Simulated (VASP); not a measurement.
# V3Os (Fm-3m) in VASP: notebook

Runs on V3Os. Level: PBEsol. Tasks: single point.

Program: VASP 6.6.1. These are calculated values, not measurements. Logs are shortened: lines on timing, memory, paths and dates and some standing lists are left out, and cuts for length are marked.

### 1 Starting point

Symmetry: Fm-3m, No. 225, cubic system. Conventional cell: a = 5.971 Å, b = 5.971 Å, c = 5.971 Å, α = 90.00°, β = 90.00°, γ = 90.00°. V (site symmetry -43m) is surrounded by 4 V at 2.59 Å and 4 Os at 2.59 Å. Around V (site symmetry m-3m) lie 8 V at 2.59 Å. Os (site symmetry m-3m) has 8 V at 2.59 Å as nearest neighbours.

The cell comes from a database or a generator and needn't be the stable form of this composition.

### 2 Single point, PBEsol, collinear spin, zero start

File INCAR:

```
SYSTEM = V3Os
PREC = Accurate
ENCUT = 520
EDIFF = 1E-6
ISMEAR = -1
SIGMA = 0.15
LREAL = .False.
LASPH = .True.
NELM = 150
ALGO = Normal
ISIF = 2
LWAVE = .False.
LCHARG = .False.
ISPIN = 2
MAGMOM = 0 0 0 0
LORBIT = 11
NUPDOWN = 0.0
LMAXMIX = 4
GGA = PS
NBANDS = 36
```

File KPOINTS:

```
regular mesh
0
Gamma
  7 7 7
  0 0 0
```

File POSCAR:

```
V3Os
1.0
    0.0000000000      2.9856140000      2.9856140000
    2.9856140000      0.0000000000      2.9856140000
    2.9856140000      2.9856140000      0.0000000000
V Os
3 1
Direct
    0.2500000000      0.2500000000      0.2500000000
    0.7500000000      0.7500000000      0.7500000000
    0.5000000000      0.5000000000      0.5000000000
    0.0000000000      0.0000000000      0.0000000000
```

Potentials or basis: VASP PAW PBE potentials, release 64 (V_sv, Os).

Command:

```bash
$ cat potpaw_PBE.64/V_sv/POTCAR potpaw_PBE.64/Os/POTCAR > POTCAR
$ mpirun -np 1 vasp_std > vasp.out
```

OUTCAR:

```text
SYSTEM = V3Os
   PREC = Accurate
   ENCUT = 520
   EDIFF = 1E-6
   ISMEAR = -1
   LREAL = .False.
   LASPH = .True.
   NELM = 150
   ISIF = 2
   ISPIN = 2
   LORBIT = 11
   NUPDOWN = 0.0
   GGA = PS

 ion  position               nearest neighbor table
   1  0.250  0.250  0.250-   4 2.59   4 2.59   4 2.59   3 2.59   4 2.59   3 2.59   3 2.59   3 2.59

   2  0.750  0.750  0.750-   3 2.59   3 2.59   3 2.59   3 2.59   4 2.59   4 2.59   4 2.59   4 2.59

   3  0.500  0.500  0.500-   1 2.59   1 2.59   1 2.59   1 2.59   2 2.59   2 2.59   2 2.59   2 2.59
                             4 2.99   4 2.99   4 2.99   4 2.99   4 2.99   4 2.99
   4  0.000  0.000  0.000-   2 2.59   2 2.59   2 2.59   1 2.59   2 2.59   1 2.59   1 2.59   1 2.59
                             3 2.99   3 2.99   3 2.99   3 2.99   3 2.99   3 2.99

  LATTYP: Found a face centered cubic cell.
 ALAT       =     5.9712280000

  Lattice vectors:

 A1 = (   0.0000000000,   2.9856140000,   2.9856140000)
 A2 = (   2.9856140000,   0.0000000000,   2.9856140000)
 A3 = (   2.9856140000,   2.9856140000,   0.0000000000)

Analysis of symmetry for initial positions (statically):
=====================================================================
 Subroutine PRICEL returns:
 Original cell was already a primitive cell.

 Routine SETGRP: Setting up the symmetry group for a
 face centered cubic supercell.

 Subroutine GETGRP returns: Found 48 space group operations
 (whereof 48 operations were pure point group operations)
 out of a pool of 48 trial point group operations.

The static configuration has the point symmetry O_h .

Analysis of symmetry for dynamics (positions and initial velocities):
=====================================================================
 Subroutine PRICEL returns:
 Original cell was already a primitive cell.

 Routine SETGRP: Setting up the symmetry group for a
 face centered cubic supercell.

 Subroutine GETGRP returns: Found 48 space group operations
 (whereof 48 operations were pure point group operations)
 out of a pool of 48 trial point group operations.

The dynamic configuration has the point symmetry O_h .

Analysis of structural, dynamic, and magnetic symmetry:
=====================================================================
 Subroutine PRICEL returns:
 Original cell was already a primitive cell.

 Routine SETGRP: Setting up the symmetry group for a
 face centered cubic supercell.

 Subroutine GETGRP returns: Found 48 space group operations
 (whereof 48 operations were pure point group operations)
 out of a pool of 48 trial point group operations.

The overall configuration has the point symmetry O_h .

 Subroutine INISYM returns: Found 48 space group operations
 (whereof 48 operations are pure point group operations),
 and found     1 'primitive' translations

----------------------------------------------------------------------------------------

                                     Primitive cell

  volume of cell :      53.2269

  direct lattice vectors                    reciprocal lattice vectors
     0.000000000  2.985614000  2.985614000    -0.167469740  0.167469740  0.167469740
     2.985614000  0.000000000  2.985614000     0.167469740 -0.167469740  0.167469740
     2.985614000  2.985614000  0.000000000     0.167469740  0.167469740 -0.167469740

  length of vectors
     4.222295811  4.222295811  4.222295811     0.290066098  0.290066098  0.290066098

  position of ions in fractional coordinates (direct lattice)
     0.250000000  0.250000000  0.250000000
     0.750000000  0.750000000  0.750000000
     0.500000000  0.500000000  0.500000000
     0.000000000  0.000000000  0.000000000

  ion indices of the primitive-cell ions
   primitive index   ion index
                 1           1
                 2           2
                 3           3
                 4           4

----------------------------------------------------------------------------------------

 KPOINTS: regular mesh

Automatic generation of k-mesh.
 Grid dimensions read from file:
 generate k-points for:    7    7    7

 Generating k-lattice:

  Cartesian coordinates                     Fractional coordinates (reciprocal lattice)
    -0.023924249  0.023924249  0.023924249     0.142857143  0.000000000  0.000000000
     0.023924249 -0.023924249  0.023924249     0.000000000  0.142857143  0.000000000
     0.023924249  0.023924249 -0.023924249     0.000000000  0.000000000  0.142857143

  Length of vectors
     0.041438014  0.041438014  0.041438014

  Shift w.r.t. Gamma in fractional coordinates (k-lattice)
     0.000000000  0.000000000  0.000000000

 Subroutine IBZKPT returns following result:
 ===========================================

 Found     20 irreducible k-points:

 Following reciprocal coordinates:
            Coordinates               Weight
  0.000000  0.000000  0.000000      1.000000
  0.142857  0.000000  0.000000      8.000000
  0.285714  0.000000  0.000000      8.000000
  0.428571  0.000000  0.000000      8.000000
  0.142857  0.142857  0.000000      6.000000
  0.285714  0.142857  0.000000     24.000000
[... 12 lines left out ...]
 -0.428571  0.428571  0.142857     24.000000
 -0.285714  0.428571  0.142857     24.000000
   k-points           NKPTS =     20   k-points in BZ     NKDIM =     20   number of bands    NBANDS=     36
   number of dos      NEDOS =    301   number of ions     NIONS =      4
   total plane-waves  NPLWV =  32768
   dimension x,y,z NGX =    32 NGY =   32 NGZ =   32
   dimension x,y,z NGXF=    64 NGYF=   64 NGZF=   64
   ions per type =               3   1
   NGX,Y,Z   is equivalent  to a cutoff of  12.60, 12.60, 12.60 a.u.
   NGXF,Y,Z  is equivalent  to a cutoff of  25.20, 25.20, 25.20 a.u.
 SYSTEM =  V3Os
   PREC   = accura    normal or accurate (medium, high low for compatibility)
   ISTART =      0    job   : 0-new  1-cont  2-samecut
   ICHARG =      2    charge: 1-file 2-atom 10-const
   ISPIN  =      2    spin polarized calculation?
   LNONCOLLINEAR =      F non collinear calculations
   LSORBIT =      F    spin-orbit coupling
   LASPH  =      T    aspherical Exc in radial PAW
   ENCUT  =  520.0 eV  38.22 Ry    6.18 a.u.   7.85  7.85  7.85*2*pi/ulx,y,z
   NELM   =    150;   NELMIN=  2; NELMDL= -5     # of ELM steps
   EDIFF  = 0.1E-05   stopping-criterion for ELM
   LREAL  =      F    real-space projection
   EDIFFG = 0.1E-04   stopping-criterion for IOM
   NSW    =      0    number of steps for IOM
   IBRION =     -1    ionic relax: 0-MD 1-quasi-New 2-CG
   NFREE  =      0    steps in history (QN), initial steepest desc. (CG)
   ISIF   =      2    stress and relaxation
   ISYM   =      2    0-nonsym 1-usesym 2-fastsym
   POTIM  = 0.5000    time-step for ionic-motion
   TEBEG  =    0.0;   TEEND  =   0.0 temperature during run
   PSTRESS=    0.0 pullay stress
   NELECT =      47.0000    total number of electrons
   NUPDOWN=       0.0000    fix difference up-down
   EMIN   =  10.00;   EMAX   =-10.00  energy-range for DOS
   EFERMI =   0.00;   METHOD = LEGACY
   ISMEAR =    -1;   SIGMA  =   0.15  broadening in eV -4-tet -1-fermi 0-gaus
   EFERMI_NEDOS =   21; number of points for ismear=-14 and -15
   IALGO  =     38    algorithm
   IMIX   =      4    mixing-type and parameters
     AMIX     =   0.40;   BMIX     =  1.00
     AMIX_MAG =   1.60;   BMIX_MAG =  1.00
  volume/ion in A,a.u.               =      13.31        89.80
  Fermi-wavevector in a.u.,A,eV,Ry     =   1.570593  2.967991 33.562361  2.466764
  Thomas-Fermi vector in A             =   2.672304
   LORBIT       =     11    0 simple, 1 ext, 2 COOP (PROOUT), +10 PAW based schemes
   GGA     = PS    functional components
   LHFCALC =     F    Hartree Fock is set to
   AEXX    =    0.0000 exact exchange contribution
   IVDW    =     0    specifies the selected vdW correction
   LEPSILON=     F    determine dielectric tensor
   LRPA    =     F    only Hartree local field effects (RPA)
 spin polarized calculation
  energy-cutoff  :      520.00
  volume of cell :       53.23
 maximum number of plane-waves:      1459
   NGX = 15   NGY = 15   NGZ = 15

 number of electron      47.0000013 magnetization       0.0000000

 number of electron      47.0000013 magnetization      -0.0000000

 Free energy of the ion-electron system (eV)
  ---------------------------------------------------
  ext. energy  EPLUGINS =         0.00000000
  ---------------------------------------------------
  free energy    TOTEN  =       -42.65928654 eV

  energy without entropy =      -42.46721180  energy(sigma->0) =      -42.56324917

 E-fermi :   9.9055     XC(G=0): -13.4791

 val. band max:        9.8331545834   @ k =  -0.4286   0.4286   0.1429
 cond. band min:       9.9442538680   @ k =  -0.2857   0.1429   0.0000
 fundamental gap:      0.1110992846
 Fermi energy:         9.9054500491

 spin component 1

 k-point     1 :       0.0000    0.0000    0.0000
  band No.  band energies     occupation
      1     -53.9728      1.00000
      2     -53.8801      1.00000
      3     -53.5545      1.00000
      4     -27.9563      1.00000
      5     -27.9563      1.00000
      6     -27.9563      1.00000
[... 27 lines left out ...]
     34      19.5725      0.00000
     35      19.5725      0.00000

 k-point     2 :       0.1429    0.0000    0.0000
  band No.  band energies     occupation
      1     -53.9648      1.00000
      2     -53.8825      1.00000
      3     -53.5598      1.00000
      4     -28.0176      1.00000
      5     -27.9934      1.00000
      6     -27.9934      1.00000
[... 27 lines left out ...]
     34      17.8080      0.00000
     35      19.5185      0.00000
[... 644 lines left out ...]
     34      13.7283      0.00000
     35      13.8841      0.00000

 k-point    20 :      -0.2857    0.4286    0.1429
  band No.  band energies     occupation
      1     -53.9051      1.00000
      2     -53.9043      1.00000
      3     -53.5966      1.00000
      4     -28.1589      1.00000
      5     -28.0516      1.00000
      6     -27.9719      1.00000
[... 27 lines left out ...]
     34      13.3567      0.00000
     35      13.3778      0.00000
 Fermi energy:         9.9054507924

 spin component 2

 k-point     1 :       0.0000    0.0000    0.0000
  band No.  band energies     occupation
      1     -53.9728      1.00000
      2     -53.8801      1.00000
      3     -53.5545      1.00000
      4     -27.9563      1.00000
      5     -27.9563      1.00000
      6     -27.9563      1.00000
[... 27 lines left out ...]
     34      19.5725      0.00000
     35      19.5725      0.00000

 k-point     2 :       0.1429    0.0000    0.0000
  band No.  band energies     occupation
      1     -53.9648      1.00000
      2     -53.8825      1.00000
      3     -53.5598      1.00000
      4     -28.0176      1.00000
      5     -27.9934      1.00000
      6     -27.9934      1.00000
[... 27 lines left out ...]
     34      17.8080      0.00000
     35      19.5183      0.00000
[... 644 lines left out ...]
     34      13.7283      0.00000
     35      13.8841      0.00000

 k-point    20 :      -0.2857    0.4286    0.1429
  band No.  band energies     occupation
      1     -53.9051      1.00000
      2     -53.9043      1.00000
      3     -53.5966      1.00000
      4     -28.1589      1.00000
      5     -28.0516      1.00000
      6     -27.9719      1.00000
[... 27 lines left out ...]
     34      13.3567      0.00000
     35      13.3778      0.00000
 [bands above 35 left out]

------------------------ aborting loop because EDIFF is reached ----------------------------------------

  FORCE on cell =-STRESS in cart. coord.  units (eV):
  Direction    XX          YY          ZZ          XY          YZ          ZX
  --------------------------------------------------------------------------------------
  -------------------------------------------------------------------------------------
  Total       -1.6352096     -1.6352096     -1.6352096     -0.0000000      0.0000000      0.0000000
  in kB      -49.2212967    -49.2212967    -49.2212967     -0.0000000      0.0000000      0.0000000
  external PRESSURE =     -49.2212967 kB  Pullay stress =       0.0000000 kB

 VOLUME and BASIS-vectors are now :
 -----------------------------------------------------------------------------
  energy-cutoff  :      520.00
  volume of cell :       53.23
      direct lattice vectors                 reciprocal lattice vectors
     0.000000000  2.985614000  2.985614000    -0.167469740  0.167469740  0.167469740
     2.985614000  0.000000000  2.985614000     0.167469740 -0.167469740  0.167469740
     2.985614000  2.985614000  0.000000000     0.167469740  0.167469740 -0.167469740

 POSITION                                       TOTAL-FORCE (eV/Angst)
 -----------------------------------------------------------------------------------
      1.49281      1.49281      1.49281        -0.000000     -0.000000     -0.000000
      4.47842      4.47842      4.47842         0.000000      0.000000      0.000000
      2.98561      2.98561      2.98561         0.000000      0.000000      0.000000
      0.00000      0.00000      0.00000         0.000000      0.000000     -0.000000
 -----------------------------------------------------------------------------------
    total drift:                               -0.000000     -0.000000      0.000000

  FREE ENERGIE OF THE ION-ELECTRON SYSTEM (eV)
  ---------------------------------------------------
  free  energy   TOTEN  =       -42.6592865397 eV

  energy  without entropy=      -42.4672117983  energy(sigma->0) =      -42.56324917

 total charge

# of ion       s       p       d       tot
------------------------------------------
    1        2.335   6.272   3.081  11.689
    2        2.335   6.272   3.081  11.689
    3        2.316   6.229   3.134  11.679
    4        0.734   0.736   5.986   7.456
--------------------------------------------------
tot          7.722  19.510  15.282  42.513

 magnetization (x)

# of ion       s       p       d       tot
------------------------------------------
    1       -0.000  -0.000  -0.000  -0.000
    2       -0.000  -0.000  -0.000  -0.000
    3       -0.000   0.000   0.000   0.000
    4        0.000   0.000   0.000   0.000
--------------------------------------------------
tot         -0.000   0.000  -0.000  -0.000
```

Run time: 64 s. Hardware: 1 thread of AMD EPYC 9R45 (Zen 5), shared host; peak memory 0.2 GiB.

What came out:

```yaml
Free_energy: -42.6593 eV
Pressure: -4.9 GPa
Net_moment: 0.00 μB per cell
Valence_electrons_inside_the_program's_atomic_spheres: V 11.69, 11.68; Os 7.46
```

Caveat: the PAW data sets were made with another functional, which shifts forces and pressure a little; the total moment is fixed, so each spin has its own Fermi level.

### 3 Single point, PBEsol, collinear spin, twin_end start

File INCAR:

```
SYSTEM = V3Os
  PREC = Accurate
  ENCUT = 520
  EDIFF = 1E-6
  ISMEAR = -1
  SIGMA = 0.15
  LREAL = .False.
  LASPH = .True.
  NELM = 150
  ALGO = Normal
  ISIF = 2
  LWAVE = .False.
  LCHARG = .False.
  ISPIN = 2
  MAGMOM = 0.2 0.2 0.64 0.08
  LORBIT = 11
  NUPDOWN = 1.3
  LMAXMIX = 4
  GGA = PS
  NBANDS = 36
```

KPOINTS is that of step 2.

POSCAR is that of step 2.

Potentials or basis: VASP PAW PBE potentials, release 64 (V_sv, Os).

Command:

```bash
$ cat potpaw_PBE.64/V_sv/POTCAR potpaw_PBE.64/Os/POTCAR > POTCAR
$ mpirun -np 1 vasp_std > vasp.out
```

Wall time 64 s (1 thread of AMD EPYC 9R45 (Zen 5), shared host); peak memory 0.2 GiB.

Results (log left out):

```
Free energy                                           : -42.4370 eV
Pressure                                              : -3.5 GPa
Net moment                                            : 1.30 μB per cell
Site moments                                          : V +0.19, +0.62; Os +0.10 μB
Valence electrons inside the program's atomic spheres : V 11.69, 11.68; Os 7.46
```

Caveat: the PAW data sets were made with another functional, which shifts forces and pressure a little; the total moment is fixed, so each spin has its own Fermi level.
